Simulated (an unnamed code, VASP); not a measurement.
## Si: VASP beside the unnamed code

The input INCAR:

```
SYSTEM = Si
PREC     = Accurate       ! precision mode
ENCUT    = 520            ! plane-wave cutoff, eV
EDIFF    = 1E-6           ! SCF threshold, eV
ISMEAR   = 0              ! smearing method
SIGMA    = 0.05           ! smearing width, eV
LREAL    = .FALSE.        ! projectors in reciprocal space
LASPH    = .TRUE.         ! aspherical terms in the spheres
NELM     = 100            ! most SCF steps
ALGO     = Normal         ! electronic algorithm
ISIF     = 2              ! what is computed and relaxed
LWAVE    = .FALSE.        ! write WAVECAR
LCHARG   = .TRUE.         ! write CHGCAR
GGA      = PE             ! functional
LELF     = .TRUE.         ! ELF
LVHAR    = .TRUE.       
NBANDS   = 11             ! bands
```

Contents of KPOINTS:

```
regular mesh
0
G
  10 10 10
  0 0 0
```

Contents of POSCAR:

```
Si
1.0
    0.0000000000      2.8343022881      2.3626743873
    2.8343022881      0.0000000000      2.3626743873
    2.8343022881      2.8343022881      0.0000000000
Si
2
Direct
    0.5000000000      0.5000000000      0.5000000000
    0.7500000000      0.7500000000      0.7500000000
```

Input for the unnamed code:

```yaml
crystal:
  lattice:
    - [0.0, 2.8343022881, 2.3626743873]
    - [2.8343022881, 0.0, 2.3626743873]
    - [2.8343022881, 2.8343022881, 0.0]
  atoms:
    - { symbol: Si, position: [0.5, 0.5, 0.5] }
    - { symbol: Si, position: [0.75, 0.75, 0.75] }
basis:
  ecutwfc: 420
kpoints:
  mp_grid: { grid: [10, 10, 10] }
hamiltonian:
  xc: pbe
  pseudopotentials: { kind: paw, paw: { folder: soft_1 } }
scf:
  occupations: { method: gaussian, width: 0.05 }
output:
  forces: true
  stress: true
  eigenvalues: true
```

Alike in both runs: task single point; functional PBE; k mesh 10 × 10 × 10; occupations gaussian, width 0.05 eV; no spin polarisation.

```csv
,VASP,unnamed code
version,VASP 6.6.1,unnamed code
potentials or method,"VASP PAW PBE potentials, release 64 (Si), cutoff 520 eV","scalar-relativistic, plane waves, PAW"
valence electrons in the cell,8,8
```

|  | VASP | unnamed code | unnamed code less VASP |
| --- | --- | --- | --- |
| gap on the k mesh at the Fermi level (eV) | none | none | - |
| pressure (GPa) | 5.9 | 5.9 | +0.07 |
| traceless stress, the component that is largest in VASP (GPa) | 6.54 | 6.51 | -0.028 |

A gap of «none» marks a metal or a gap that the smearing closes.

Run times:

- unnamed code: 0.8 s of wall time on 1 thread of an AMD EPYC 9R45 (Zen 5), started by `dft run input.yaml --threads 1 --pin off --max-ram 2048MiB --backend cpu --events-out ev --progress --plain --runs-dir out`.

Each time is that of a single run on a shared host, so it is rough. A time includes anything else that the run computed. The unnamed code was a development build. These times show the scale of the cost.
